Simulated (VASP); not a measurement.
# KSrZrBiO6 (F-43m) in VASP: further runs

KSrZrBiO6 is run at these levels: PBE, PBE+U, PBE-based screened hybrid with 50 % exact exchange; tasks: single point.

All numbers are computed with VASP 6.6.1; they aren't measurements. Logs are shortened: lines on timing, memory, paths and dates and some standing lists are left out, and cuts for length are marked.

## 1. The cell of the first run

It takes space group F-43m (No. 216, cubic). Conventional cell: a = 8.428 Å, b = 8.428 Å, c = 8.428 Å, α = 90.00°, β = 90.00°, γ = 90.00°. K (site symmetry -43m) has 12 O at 2.98 Å and 4 Zr at 3.65 Å and 4 Bi at 3.65 Å within 3.9 Å. Within 3.9 Å of Sr (site symmetry -43m) lie 12 O at 2.98 Å and 4 Zr at 3.65 Å and 4 Bi at 3.65 Å. Within 2.8 Å of Zr (site symmetry -43m) lie 6 O at 2.10 Å. Within 2.8 Å of Bi (site symmetry -43m) lie 6 O at 2.12 Å. O (site symmetry 2mm) has 1 Zr at 2.10 Å and 1 Bi at 2.12 Å within 2.8 Å.

## 2. Single point, PBE

Input file INCAR:

```
SYSTEM = KSrZrBiO6
  ALGO = Normal
  EDIFF = 1E-7
  ENCUT = 520
  GGA = PE
  ISIF = 2
  ISMEAR = 0
  LASPH = .True.
  LCHARG = .False.
  LREAL = .False.
  LUSENCCL = .False.
  LWAVE = .False.
  NBANDS = 52
  NELM = 60
  PREC = Accurate
  SIGMA = 0.01
```

Input file KPOINTS:

```
k-points
0
Gamma
  4 4 4
  0 0 0
```

Input file POSCAR:

```
KSrZrBiO6
1.0
    0.0000000000      4.2138531700      4.2138531700
    4.2138531700      0.0000000000      4.2138531700
    4.2138531700      4.2138531700      0.0000000000
K Sr Zr Bi O
1 1 1 1 6
Direct
    0.7500000000      0.7500000000      0.7500000000
    0.2500000000      0.2500000000      0.2500000000
    0.5000000000      0.5000000000      0.5000000000
    0.0000000000      0.0000000000      0.0000000000
    0.7488004400      0.2511995600      0.2511995600
    0.2511995600      0.7488004400      0.7488004400
    0.7488004400      0.7488004400      0.2511995600
    0.2511995600      0.2511995600      0.7488004400
    0.2511995600      0.7488004400      0.2511995600
    0.7488004400      0.2511995600      0.7488004400
```

Potentials or basis: VASP PAW PBE potentials, release 64 (K_sv, Sr_sv, Zr_sv, Bi_d, O).

Command:

```sh
cat potpaw_PBE.64/K_sv/POTCAR potpaw_PBE.64/Sr_sv/POTCAR potpaw_PBE.64/Zr_sv/POTCAR potpaw_PBE.64/Bi_d/POTCAR potpaw_PBE.64/O/POTCAR > POTCAR
mpirun -np 1 vasp_std > vasp.out
```

OUTCAR:

```text
SYSTEM = KSrZrBiO6
   EDIFF = 1E-7
   ENCUT = 520
   GGA = PE
   ISIF = 2
   ISMEAR = 0
   LASPH = .True.
   LREAL = .False.
   NELM = 60
   PREC = Accurate

 ion  position               nearest neighbor table
   1  0.750  0.750  0.750-   3 3.65   3 3.65   3 3.65   3 3.65   4 3.65   4 3.65   4 3.65   4 3.65
                             2 4.21   2 4.21   2 4.21   2 4.21   2 4.21   2 4.21
   2  0.250  0.250  0.250-   5 2.98   8 2.98   9 2.98   6 2.98   8 2.98  10 2.98   6 2.98   7 2.98
                             9 2.98   5 2.98   7 2.98  10 2.98   3 3.65   4 3.65   4 3.65   3 3.65
   3  0.500  0.500  0.500-   5 2.10   6 2.10   7 2.10   8 2.10   9 2.10  10 2.10   2 3.65   2 3.65
                             1 3.65   2 3.65   2 3.65   1 3.65   1 3.65   1 3.65
   4  0.000  0.000  0.000-   5 2.12   6 2.12   7 2.12   8 2.12   9 2.12  10 2.12   1 3.65   1 3.65
                             1 3.65   2 3.65   1 3.65   2 3.65   2 3.65   2 3.65
   5  0.749  0.251  0.251-   3 2.10   4 2.12   2 2.98   2 2.98
   6  0.251  0.749  0.749-   3 2.10   4 2.12   2 2.98   2 2.98
   7  0.749  0.749  0.251-   3 2.10   4 2.12   2 2.98   2 2.98
   8  0.251  0.251  0.749-   3 2.10   4 2.12   2 2.98   2 2.98
   9  0.251  0.749  0.251-   3 2.10   4 2.12   2 2.98   2 2.98
  10  0.749  0.251  0.749-   3 2.10   4 2.12   2 2.98   2 2.98

  LATTYP: Found a face centered cubic cell.
 ALAT       =     8.4277063400

  Lattice vectors:

 A1 = (   0.0000000000,   4.2138531700,   4.2138531700)
 A2 = (   4.2138531700,   0.0000000000,   4.2138531700)
 A3 = (   4.2138531700,   4.2138531700,   0.0000000000)

Analysis of symmetry for initial positions (statically):
=====================================================================
 Subroutine PRICEL returns:
 Original cell was already a primitive cell.

 Routine SETGRP: Setting up the symmetry group for a
 face centered cubic supercell.

 Subroutine GETGRP returns: Found 24 space group operations
 (whereof 24 operations were pure point group operations)
 out of a pool of 48 trial point group operations.

The static configuration has the point symmetry T_d .

Analysis of symmetry for dynamics (positions and initial velocities):
=====================================================================
 Subroutine PRICEL returns:
 Original cell was already a primitive cell.

 Routine SETGRP: Setting up the symmetry group for a
 face centered cubic supercell.

 Subroutine GETGRP returns: Found 24 space group operations
 (whereof 24 operations were pure point group operations)
 out of a pool of 48 trial point group operations.

The dynamic configuration has the point symmetry T_d .

 Subroutine INISYM returns: Found 24 space group operations
 (whereof 24 operations are pure point group operations),
 and found     1 'primitive' translations

----------------------------------------------------------------------------------------

                                     Primitive cell

  volume of cell :     149.6471

  direct lattice vectors                    reciprocal lattice vectors
     0.000000000  4.213853170  4.213853170    -0.118656246  0.118656246  0.118656246
     4.213853170  0.000000000  4.213853170     0.118656246 -0.118656246  0.118656246
     4.213853170  4.213853170  0.000000000     0.118656246  0.118656246 -0.118656246

  length of vectors
     5.959288303  5.959288303  5.959288303     0.205518647  0.205518647  0.205518647

  position of ions in fractional coordinates (direct lattice)
     0.750000000  0.750000000  0.750000000
     0.250000000  0.250000000  0.250000000
     0.500000000  0.500000000  0.500000000
     0.000000000  0.000000000  0.000000000
     0.748800440  0.251199560  0.251199560
     0.251199560  0.748800440  0.748800440
     0.748800440  0.748800440  0.251199560
     0.251199560  0.251199560  0.748800440
     0.251199560  0.748800440  0.251199560
     0.748800440  0.251199560  0.748800440

  ion indices of the primitive-cell ions
   primitive index   ion index
                 1           1
                 2           2
                 3           3
                 4           4
                 5           5
                 6           6
                 7           7
                 8           8
                 9           9
                10          10

----------------------------------------------------------------------------------------

 KPOINTS: k-points

Automatic generation of k-mesh.
 Grid dimensions read from file:
 generate k-points for:    4    4    4

 Generating k-lattice:

  Cartesian coordinates                     Fractional coordinates (reciprocal lattice)
    -0.029664062  0.029664062  0.029664062     0.250000000  0.000000000  0.000000000
     0.029664062 -0.029664062  0.029664062     0.000000000  0.250000000  0.000000000
     0.029664062  0.029664062 -0.029664062     0.000000000  0.000000000  0.250000000

  Length of vectors
     0.051379662  0.051379662  0.051379662

  Shift w.r.t. Gamma in fractional coordinates (k-lattice)
     0.000000000  0.000000000  0.000000000

 Subroutine IBZKPT returns following result:
 ===========================================

 Found      8 irreducible k-points:

 Following reciprocal coordinates:
            Coordinates               Weight
  0.000000  0.000000  0.000000      1.000000
  0.250000  0.000000  0.000000      8.000000
  0.500000  0.000000  0.000000      4.000000
  0.250000  0.250000  0.000000      6.000000
  0.500000  0.250000  0.000000     24.000000
 -0.250000  0.250000  0.000000     12.000000
  0.500000  0.500000  0.000000      3.000000
 -0.250000  0.500000  0.250000      6.000000
   k-points           NKPTS =      8   k-points in BZ     NKDIM =      8   number of bands    NBANDS=     52
   number of dos      NEDOS =    301   number of ions     NIONS =     10
   total plane-waves  NPLWV = 110592
   dimension x,y,z NGX =    48 NGY =   48 NGZ =   48
   dimension x,y,z NGXF=    96 NGYF=   96 NGZF=   96
   ions per type =               1   1   1   1   6
   NGX,Y,Z   is equivalent  to a cutoff of  13.39, 13.39, 13.39 a.u.
   NGXF,Y,Z  is equivalent  to a cutoff of  26.78, 26.78, 26.78 a.u.
 SYSTEM =  KSrZrBiO6
   PREC   = accura    normal or accurate (medium, high low for compatibility)
   ISTART =      0    job   : 0-new  1-cont  2-samecut
   ICHARG =      2    charge: 1-file 2-atom 10-const
   ISPIN  =      1    spin polarized calculation?
   LNONCOLLINEAR =      F non collinear calculations
   LSORBIT =      F    spin-orbit coupling
   LASPH  =      T    aspherical Exc in radial PAW
   ENCUT  =  520.0 eV  38.22 Ry    6.18 a.u.  11.08 11.08 11.08*2*pi/ulx,y,z
   NELM   =     60;   NELMIN=  2; NELMDL= -5     # of ELM steps
   EDIFF  = 0.1E-06   stopping-criterion for ELM
   LREAL  =      F    real-space projection
   EDIFFG = 0.1E-05   stopping-criterion for IOM
   NSW    =      0    number of steps for IOM
   IBRION =     -1    ionic relax: 0-MD 1-quasi-New 2-CG
   NFREE  =      0    steps in history (QN), initial steepest desc. (CG)
   ISIF   =      2    stress and relaxation
   ISYM   =      2    0-nonsym 1-usesym 2-fastsym
   POTIM  = 0.5000    time-step for ionic-motion
   TEBEG  =    0.0;   TEEND  =   0.0 temperature during run
   PSTRESS=    0.0 pullay stress
   NELECT =      82.0000    total number of electrons
   NUPDOWN=      -1.0000    fix difference up-down
   EMIN   =  10.00;   EMAX   =-10.00  energy-range for DOS
   EFERMI =   0.00;   METHOD = LEGACY
   ISMEAR =     0;   SIGMA  =   0.01  broadening in eV -4-tet -1-fermi 0-gaus
   EFERMI_NEDOS =   21; number of points for ismear=-14 and -15
   IALGO  =     38    algorithm
   IMIX   =      4    mixing-type and parameters
     AMIX     =   0.40;   BMIX     =  1.00
     AMIX_MAG =   1.60;   BMIX_MAG =  1.00
  volume/ion in A,a.u.               =      14.96       100.99
  Fermi-wavevector in a.u.,A,eV,Ry     =   1.339646  2.531564 24.417715  1.794651
  Thomas-Fermi vector in A             =   2.468021
   LORBIT       =      0    0 simple, 1 ext, 2 COOP (PROOUT), +10 PAW based schemes
   GGA     = PE    functional components
   LHFCALC =     F    Hartree Fock is set to
   AEXX    =    0.0000 exact exchange contribution
   IVDW    =     0    specifies the selected vdW correction
   LEPSILON=     F    determine dielectric tensor
   LRPA    =     F    only Hartree local field effects (RPA)
 non-spin polarized calculation
 Gauss-broadening in eV      SIGMA  =   0.01
  energy-cutoff  :      520.00
  volume of cell :      149.65
 maximum number of plane-waves:      4056
 NGX is ok and might be reduce to    48
   NGX = 23   NGY = 23   NGZ = 23

 number of electron      82.0000020 magnetization

 Free energy of the ion-electron system (eV)
  ---------------------------------------------------
  ext. energy  EPLUGINS =         0.00000000
  ---------------------------------------------------
  free energy    TOTEN  =       -66.85139087 eV

  energy without entropy =      -66.85139087  energy(sigma->0) =      -66.85139087

 E-fermi :   3.3239     XC(G=0): -10.2666

 val. band max:        3.1328584080   @ k =   0.0000   0.0000   0.0000
 cond. band min:       4.2446448325   @ k =   0.5000   0.5000   0.0000
 fundamental gap:      1.1117864245
 Fermi energy:         3.3238699241

 k-point     1 :       0.0000    0.0000    0.0000
  band No.  band energies     occupation
      1     -44.4065      2.00000
      2     -30.5133      2.00000
      3     -24.3501      2.00000
      4     -22.6322      2.00000
      5     -22.6322      2.00000
      6     -22.6322      2.00000
[... 44 lines left out ...]
     51       9.2261      0.00000
     52      12.0402      0.00000

 k-point     2 :       0.2500    0.0000    0.0000
  band No.  band energies     occupation
      1     -44.4065      2.00000
      2     -30.5131      2.00000
      3     -24.3501      2.00000
      4     -22.6333      2.00000
      5     -22.6333      2.00000
      6     -22.6332      2.00000
[... 322 lines left out ...]
 k-point     8 :      -0.2500    0.5000    0.2500
  band No.  band energies     occupation
      1     -44.4065      2.00000
      2     -30.5129      2.00000
      3     -24.3500      2.00000
      4     -22.6353      2.00000
      5     -22.6325      2.00000
      6     -22.6317      2.00000
[... 44 lines left out ...]
     51      10.8628      0.00000
     52      10.9041      0.00000

------------------------ aborting loop because EDIFF is reached ----------------------------------------

  FORCE on cell =-STRESS in cart. coord.  units (eV):
  Direction    XX          YY          ZZ          XY          YZ          ZX
  --------------------------------------------------------------------------------------
  -------------------------------------------------------------------------------------
  Total       -1.7095225     -1.7095225     -1.7095225      0.0000000      0.0000000     -0.0000000
  in kB      -18.3027869    -18.3027869    -18.3027869      0.0000000      0.0000000     -0.0000000
  external PRESSURE =     -18.3027869 kB  Pullay stress =       0.0000000 kB

 VOLUME and BASIS-vectors are now :
 -----------------------------------------------------------------------------
  energy-cutoff  :      520.00
  volume of cell :      149.65
      direct lattice vectors                 reciprocal lattice vectors
     0.000000000  4.213853170  4.213853170    -0.118656246  0.118656246  0.118656246
     4.213853170  0.000000000  4.213853170     0.118656246 -0.118656246  0.118656246
     4.213853170  4.213853170  0.000000000     0.118656246  0.118656246 -0.118656246

 POSITION                                       TOTAL-FORCE (eV/Angst)
 -----------------------------------------------------------------------------------
      6.32078      6.32078      6.32078        -0.000000     -0.000000     -0.000000
      2.10693      2.10693      2.10693        -0.000000     -0.000000     -0.000000
      4.21385      4.21385      4.21385        -0.000000     -0.000000     -0.000000
      0.00000      0.00000      0.00000        -0.000000     -0.000000     -0.000000
      2.11704      4.21385      4.21385         0.074482     -0.000000     -0.000000
      6.31067      4.21385      4.21385        -0.074482     -0.000000     -0.000000
      4.21385      4.21385      6.31067        -0.000000     -0.000000     -0.074482
      4.21385      4.21385      2.11704        -0.000000     -0.000000      0.074482
      4.21385      2.11704      4.21385        -0.000000      0.074482     -0.000000
      4.21385      6.31067      4.21385        -0.000000     -0.074482     -0.000000
 -----------------------------------------------------------------------------------
    total drift:                                0.000000      0.000000     -0.000000

  FREE ENERGIE OF THE ION-ELECTRON SYSTEM (eV)
  ---------------------------------------------------
  free  energy   TOTEN  =       -66.8513908709 eV

  energy  without entropy=      -66.8513908709  energy(sigma->0) =      -66.85139087
```

It took 58 s on 1 × NVIDIA H100 80GB with 1 thread of AMD EPYC 7R13 (Zen 3), shared host; peak memory 1.4 GiB.

Results:

```yaml
Free_energy: -66.8514 eV
Pressure: -1.8 GPa
Largest_force: 0.074 eV/Å
Band_gap_on_the_k_mesh: 1.11 eV (least direct gap 1.15 eV)
```

Forces on the atoms (eV/Å):
```
K    0.000  0.000  0.000
Sr   0.000  0.000  0.000
Zr   0.000  0.000  0.000
Bi   0.000  0.000  0.000
O    0.074  0.000  0.000
O   -0.074  0.000  0.000
O    0.000  0.000 -0.074
O    0.000  0.000  0.074
O    0.000  0.074  0.000
O    0.000 -0.074  0.000
```

Caveat: spin-orbit coupling is left out, which moves the levels of the heavy elements.

[end of part 1 of 2]
